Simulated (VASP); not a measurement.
# LaMgO3 (Pm-3m) in VASP: further runs

One crystal, LaMgO3, is run at these levels: PBEsol; tasks: single point.

Everything below comes from runs of VASP 6.6.1. Logs are shortened: lines on timing, memory, paths and dates and some standing lists are left out, and cuts for length are marked.

## (1) The structure

The structure is cubic, space group Pm-3m (No. 221). Conventional cell: a = 3.810 Å, b = 3.810 Å, c = 3.810 Å, α = 90.00°, β = 90.00°, γ = 90.00°. La (site symmetry m-3m) is surrounded by 12 O at 2.69 Å. Around Mg (site symmetry m-3m) lie 6 O at 1.90 Å. Around O (site symmetry 4/mmm) lie 2 Mg at 1.90 Å.

The cell comes from a database or a generator and needn't be the stable form of this composition.

## (2) Single point, PBEsol

Contents of INCAR:

```
SYSTEM = LaMgO3
  ALGO = Normal
  EDIFF = 1E-6
  ENCUT = 520
  GGA = PS
  ISIF = 2
  ISMEAR = -1
  LASPH = .True.
  LCHARG = .True.
  LELF = .True.
  LREAL = .False.
  LVHAR = .True.
  LWAVE = .False.
  NBANDS = 24
  NELM = 100
  PREC = Accurate
  SIGMA = 0.1
```

Contents of KPOINTS:

```
k-points
0
Gamma
  6 6 6
  0 0 0
```

Contents of POSCAR:

```
LaMgO3
1.0
    3.8096173934      0.0000000000      0.0000000000
    0.0000000000      3.8096173934      0.0000000000
    0.0000000000      0.0000000000      3.8096173934
La Mg O
1 1 3
Direct
    0.0000000000      0.0000000000      0.0000000000
    0.5000000000      0.5000000000      0.5000000000
    0.5000000000      0.5000000000      0.0000000000
    0.5000000000      0.0000000000      0.5000000000
    0.0000000000      0.5000000000      0.5000000000
```

Potentials or basis: VASP PAW PBE potentials, release 64 (La, Mg, O).

Command:

```
$ cat potpaw_PBE.64/La/POTCAR potpaw_PBE.64/Mg/POTCAR potpaw_PBE.64/O/POTCAR > POTCAR
$ mpirun -np 1 vasp_std > vasp.out
```

OUTCAR:

```text
SYSTEM = LaMgO3
   EDIFF = 1E-6
   ENCUT = 520
   GGA = PS
   ISIF = 2
   ISMEAR = -1
   LASPH = .True.
   LREAL = .False.
   NELM = 100
   PREC = Accurate

 ion  position               nearest neighbor table
   1  0.000  0.000  0.000-   3 2.69   4 2.69   5 2.69   4 2.69   5 2.69   3 2.69   5 2.69   5 2.69
                             3 2.69   4 2.69   4 2.69   3 2.69   2 3.30   2 3.30   2 3.30   2 3.30
   2  0.500  0.500  0.500-   3 1.90   4 1.90   5 1.90   3 1.90   4 1.90   5 1.90   1 3.30   1 3.30
                             1 3.30   1 3.30   1 3.30   1 3.30   1 3.30   1 3.30
   3  0.500  0.500  0.000-   2 1.90   2 1.90   1 2.69   1 2.69   1 2.69   1 2.69
   4  0.500  0.000  0.500-   2 1.90   2 1.90   1 2.69   1 2.69   1 2.69   1 2.69
   5  0.000  0.500  0.500-   2 1.90   2 1.90   1 2.69   1 2.69   1 2.69   1 2.69

  LATTYP: Found a simple cubic cell.
 ALAT       =     3.8096173934

  Lattice vectors:

 A1 = (   3.8096173934,   0.0000000000,   0.0000000000)
 A2 = (   0.0000000000,   3.8096173934,   0.0000000000)
 A3 = (   0.0000000000,   0.0000000000,   3.8096173934)

Analysis of symmetry for initial positions (statically):
=====================================================================
 Subroutine PRICEL returns:
 Original cell was already a primitive cell.

 Routine SETGRP: Setting up the symmetry group for a
 simple cubic supercell.

 Subroutine GETGRP returns: Found 48 space group operations
 (whereof 48 operations were pure point group operations)
 out of a pool of 48 trial point group operations.

The static configuration has the point symmetry O_h .

Analysis of symmetry for dynamics (positions and initial velocities):
=====================================================================
 Subroutine PRICEL returns:
 Original cell was already a primitive cell.

 Routine SETGRP: Setting up the symmetry group for a
 simple cubic supercell.

 Subroutine GETGRP returns: Found 48 space group operations
 (whereof 48 operations were pure point group operations)
 out of a pool of 48 trial point group operations.

The dynamic configuration has the point symmetry O_h .

 Subroutine INISYM returns: Found 48 space group operations
 (whereof 48 operations are pure point group operations),
 and found     1 'primitive' translations

----------------------------------------------------------------------------------------

                                     Primitive cell

  volume of cell :      55.2897

  direct lattice vectors                    reciprocal lattice vectors
     3.809617393  0.000000000  0.000000000     0.262493552  0.000000000  0.000000000
     0.000000000  3.809617393  0.000000000     0.000000000  0.262493552  0.000000000
     0.000000000  0.000000000  3.809617393     0.000000000  0.000000000  0.262493552

  length of vectors
     3.809617393  3.809617393  3.809617393     0.262493552  0.262493552  0.262493552

  position of ions in fractional coordinates (direct lattice)
     0.000000000  0.000000000  0.000000000
     0.500000000  0.500000000  0.500000000
     0.500000000  0.500000000  0.000000000
     0.500000000  0.000000000  0.500000000
     0.000000000  0.500000000  0.500000000

  ion indices of the primitive-cell ions
   primitive index   ion index
                 1           1
                 2           2
                 3           3
                 4           4
                 5           5

----------------------------------------------------------------------------------------

 KPOINTS: k-points

Automatic generation of k-mesh.
 Grid dimensions read from file:
 generate k-points for:    6    6    6

 Generating k-lattice:

  Cartesian coordinates                     Fractional coordinates (reciprocal lattice)
     0.043748925  0.000000000  0.000000000     0.166666667  0.000000000  0.000000000
     0.000000000  0.043748925  0.000000000     0.000000000  0.166666667  0.000000000
     0.000000000  0.000000000  0.043748925     0.000000000  0.000000000  0.166666667

  Length of vectors
     0.043748925  0.043748925  0.043748925

  Shift w.r.t. Gamma in fractional coordinates (k-lattice)
     0.000000000  0.000000000  0.000000000

 Subroutine IBZKPT returns following result:
 ===========================================

 Found     20 irreducible k-points:

 Following reciprocal coordinates:
            Coordinates               Weight
  0.000000  0.000000  0.000000      1.000000
  0.166667  0.000000  0.000000      6.000000
  0.333333  0.000000  0.000000      6.000000
  0.500000  0.000000  0.000000      3.000000
  0.166667  0.166667  0.000000     12.000000
  0.333333  0.166667  0.000000     24.000000
[... 12 lines left out ...]
  0.500000  0.500000  0.333333      6.000000
  0.500000  0.500000  0.500000      1.000000
   k-points           NKPTS =     20   k-points in BZ     NKDIM =     20   number of bands    NBANDS=     24
   number of dos      NEDOS =    301   number of ions     NIONS =      5
   total plane-waves  NPLWV =  21952
   dimension x,y,z NGX =    28 NGY =   28 NGZ =   28
   dimension x,y,z NGXF=    56 NGYF=   56 NGZF=   56
   ions per type =               1   1   3
   NGX,Y,Z   is equivalent  to a cutoff of  12.22, 12.22, 12.22 a.u.
   NGXF,Y,Z  is equivalent  to a cutoff of  24.44, 24.44, 24.44 a.u.
 SYSTEM =  LaMgO3
   PREC   = accura    normal or accurate (medium, high low for compatibility)
   ISTART =      0    job   : 0-new  1-cont  2-samecut
   ICHARG =      2    charge: 1-file 2-atom 10-const
   ISPIN  =      1    spin polarized calculation?
   LNONCOLLINEAR =      F non collinear calculations
   LSORBIT =      F    spin-orbit coupling
   LASPH  =      T    aspherical Exc in radial PAW
   ENCUT  =  520.0 eV  38.22 Ry    6.18 a.u.   7.08  7.08  7.08*2*pi/ulx,y,z
   NELM   =    100;   NELMIN=  2; NELMDL= -5     # of ELM steps
   EDIFF  = 0.1E-05   stopping-criterion for ELM
   LREAL  =      F    real-space projection
   EDIFFG = 0.1E-04   stopping-criterion for IOM
   NSW    =      0    number of steps for IOM
   IBRION =     -1    ionic relax: 0-MD 1-quasi-New 2-CG
   NFREE  =      0    steps in history (QN), initial steepest desc. (CG)
   ISIF   =      2    stress and relaxation
   ISYM   =      2    0-nonsym 1-usesym 2-fastsym
   POTIM  = 0.5000    time-step for ionic-motion
   TEBEG  =    0.0;   TEEND  =   0.0 temperature during run
   PSTRESS=    0.0 pullay stress
   NELECT =      31.0000    total number of electrons
   NUPDOWN=      -1.0000    fix difference up-down
   EMIN   =  10.00;   EMAX   =-10.00  energy-range for DOS
   EFERMI =   0.00;   METHOD = LEGACY
   ISMEAR =    -1;   SIGMA  =   0.10  broadening in eV -4-tet -1-fermi 0-gaus
   EFERMI_NEDOS =   21; number of points for ismear=-14 and -15
   IALGO  =     38    algorithm
   IMIX   =      4    mixing-type and parameters
     AMIX     =   0.40;   BMIX     =  1.00
     AMIX_MAG =   1.60;   BMIX_MAG =  1.00
  volume/ion in A,a.u.               =      11.06        74.62
  Fermi-wavevector in a.u.,A,eV,Ry     =   1.349939  2.551014 24.794365  1.822334
  Thomas-Fermi vector in A             =   2.477484
   LORBIT       =      0    0 simple, 1 ext, 2 COOP (PROOUT), +10 PAW based schemes
   GGA     = PS    functional components
   LHFCALC =     F    Hartree Fock is set to
   AEXX    =    0.0000 exact exchange contribution
   IVDW    =     0    specifies the selected vdW correction
   LEPSILON=     F    determine dielectric tensor
   LRPA    =     F    only Hartree local field effects (RPA)
 non-spin polarized calculation
  energy-cutoff  :      520.00
  volume of cell :       55.29
 maximum number of plane-waves:      1503
   NGX = 15   NGY = 15   NGZ = 15

 number of electron      30.9999982 magnetization

 Free energy of the ion-electron system (eV)
  ---------------------------------------------------
  ext. energy  EPLUGINS =         0.00000000
  ---------------------------------------------------
  free energy    TOTEN  =       -35.61560766 eV

  energy without entropy =      -35.47087748  energy(sigma->0) =      -35.54324257

 E-fermi :   6.2463     XC(G=0): -11.8440

 val. band max:        6.2196184819   @ k =   0.1667   0.1667   0.0000
 cond. band min:       6.2742565451   @ k =   0.3333   0.3333   0.0000
 fundamental gap:      0.0546380632
 Fermi energy:         6.2462566060

 k-point     1 :       0.0000    0.0000    0.0000
  band No.  band energies     occupation
      1     -24.0572      2.00000
      2     -11.0056      2.00000
      3      -9.3374      2.00000
      4      -9.3374      2.00000
      5      -7.5963      2.00000
      6      -7.5963      2.00000
[... 16 lines left out ...]
     23      11.4584      0.00000
     24      11.4584      0.00000

 k-point     2 :       0.1667    0.0000    0.0000
  band No.  band energies     occupation
      1     -24.0359      2.00000
      2     -11.1241      2.00000
      3      -9.5984      2.00000
      4      -9.3202      2.00000
      5      -7.5585      2.00000
      6      -7.5585      2.00000
[... 16 lines left out ...]
     23      11.3672      0.00000
     24      11.3674      0.00000

 k-point     3 :       0.3333    0.0000    0.0000
  band No.  band energies     occupation
      1     -23.9928      2.00000
      2     -11.4249      2.00000
      3      -9.8132      2.00000
      4      -9.2864      2.00000
      5      -7.4809      2.00000
      6      -7.4809      2.00000
[... 16 lines left out ...]
     23      11.3278      0.00000
     24      12.0795      0.00000
[... 406 lines left out ...]
 k-point    19 :       0.5000    0.5000    0.3333
  band No.  band energies     occupation
      1     -23.8501      2.00000
      2     -10.1485      2.00000
      3     -10.1485      2.00000
      4      -9.9379      2.00000
      5      -7.9949      2.00000
      6      -7.8302      2.00000
[... 16 lines left out ...]
     23      11.2944      0.00000
     24      12.4216      0.00000

 k-point    20 :       0.5000    0.5000    0.5000
  band No.  band energies     occupation
      1     -23.8342      2.00000
      2      -9.8922      2.00000
      3      -9.8922      2.00000
      4      -9.8922      2.00000
      5      -8.1992      2.00000
      6      -8.1992      2.00000
[... 16 lines left out ...]
     23      11.3877      0.00000
     24      12.1319      0.00000

------------------------ aborting loop because EDIFF is reached ----------------------------------------

  FORCE on cell =-STRESS in cart. coord.  units (eV):
  Direction    XX          YY          ZZ          XY          YZ          ZX
  --------------------------------------------------------------------------------------
  -------------------------------------------------------------------------------------
  Total        3.7349125      3.7349125      3.7349125     -0.0000000      0.0000000      0.0000000
  in kB      108.2298202    108.2298202    108.2298202     -0.0000000      0.0000000      0.0000000
  external PRESSURE =     108.2298202 kB  Pullay stress =       0.0000000 kB

 VOLUME and BASIS-vectors are now :
 -----------------------------------------------------------------------------
  energy-cutoff  :      520.00
  volume of cell :       55.29
      direct lattice vectors                 reciprocal lattice vectors
     3.809617393  0.000000000  0.000000000     0.262493552  0.000000000  0.000000000
     0.000000000  3.809617393  0.000000000     0.000000000  0.262493552  0.000000000
     0.000000000  0.000000000  3.809617393     0.000000000  0.000000000  0.262493552

 POSITION                                       TOTAL-FORCE (eV/Angst)
 -----------------------------------------------------------------------------------
      0.00000      0.00000      0.00000         0.000000      0.000000      0.000000
      1.90481      1.90481      1.90481         0.000000      0.000000      0.000000
      1.90481      1.90481      0.00000         0.000000      0.000000      0.000000
      1.90481      0.00000      1.90481         0.000000      0.000000      0.000000
      0.00000      1.90481      1.90481         0.000000      0.000000      0.000000
 -----------------------------------------------------------------------------------
    total drift:                                0.000000      0.000000      0.000000

  FREE ENERGIE OF THE ION-ELECTRON SYSTEM (eV)
  ---------------------------------------------------
  free  energy   TOTEN  =       -35.6156076622 eV

  energy  without entropy=      -35.4708774769  energy(sigma->0) =      -35.54324257
```

Wall time 22 s (1 thread of AMD EPYC 9R45 (Zen 5), shared host); peak memory 0.15 GiB.

Results:

```
Free energy            : -35.6156 eV
Pressure               : 10.8 GPa
Band gap on the k mesh : none (metal or under the smearing width)
```

Caveat: the PAW data sets were made with another functional, which shifts forces and pressure a little; an odd number of electrons without spin polarisation forces a metal; a magnetic or distorted state may lie lower.

## (3) Single point, PBEsol

This run uses another cell than the first one, of 11.67 Å³/atom, 1.056 times its volume.

Contents of INCAR:

```
SYSTEM = LaMgO3
PREC = Accurate
ENCUT = 520
EDIFF = 1E-7
ISMEAR = -1
SIGMA = 0.1
LREAL = .False.
LASPH = .True.
NELM = 100
ALGO = Normal
ISIF = 2
LWAVE = .False.
LCHARG = .False.
GGA = PS
NBANDS = 24
```

Contents of KPOINTS:

```
Automatic mesh
0
Gamma
  6 6 6
  0 0 0
```

Changes to POSCAR since step 2:

```diff
@@ -2,5 +2,5 @@
 1.0
-    3.8096173934      0.0000000000      0.0000000000
-    0.0000000000      3.8096173934      0.0000000000
-    0.0000000000      0.0000000000      3.8096173934
+    3.8788982980      0.0000000000      0.0000000000
+    0.0000000000      3.8788982980      0.0000000000
+    0.0000000000      0.0000000000      3.8788982980
 La Mg O
```

Potentials or basis: VASP PAW PBE potentials, release 64 (La, Mg, O).

Command:

```
$ cat potpaw_PBE.64/La/POTCAR potpaw_PBE.64/Mg/POTCAR potpaw_PBE.64/O/POTCAR > POTCAR
$ mpirun -np 1 vasp_std > vasp.out
```

Wall time 26 s (1 thread of AMD EPYC 9R45 (Zen 5), shared host); peak memory 0.16 GiB.

Results (log left out):

| Property | Result |
| --- | --- |
| Free energy | -35.7316 eV |
| Pressure | 1.3 GPa |
| Band gap on the k mesh | none (metal or under the smearing width) |

Levels at points of the mesh, in eV from the Fermi level:
```tsv
k point	band 13	band 14	band 15	band 16	band 17	band 18	band 19	band 20
(0.00, 0.00, 0.00)	-1.13	0.27	0.27	0.27	3.45	3.45	4.46	4.66
(0.50, 0.00, 0.00)	-1.31	-1.31	-0.42	-0.42	4.19	4.35	4.46	4.54
(0.50, 0.50, 0.00)	-1.07	-1.07	-0.53	0.11	4.22	4.22	4.48	4.50
(0.50, 0.50, 0.50)	-0.50	0.14	0.14	0.14	4.33	4.33	4.33	4.58
```

Caveat: the PAW data sets were made with another functional, which shifts forces and pressure a little; an odd number of electrons without spin polarisation forces a metal; a magnetic or distorted state may lie lower.
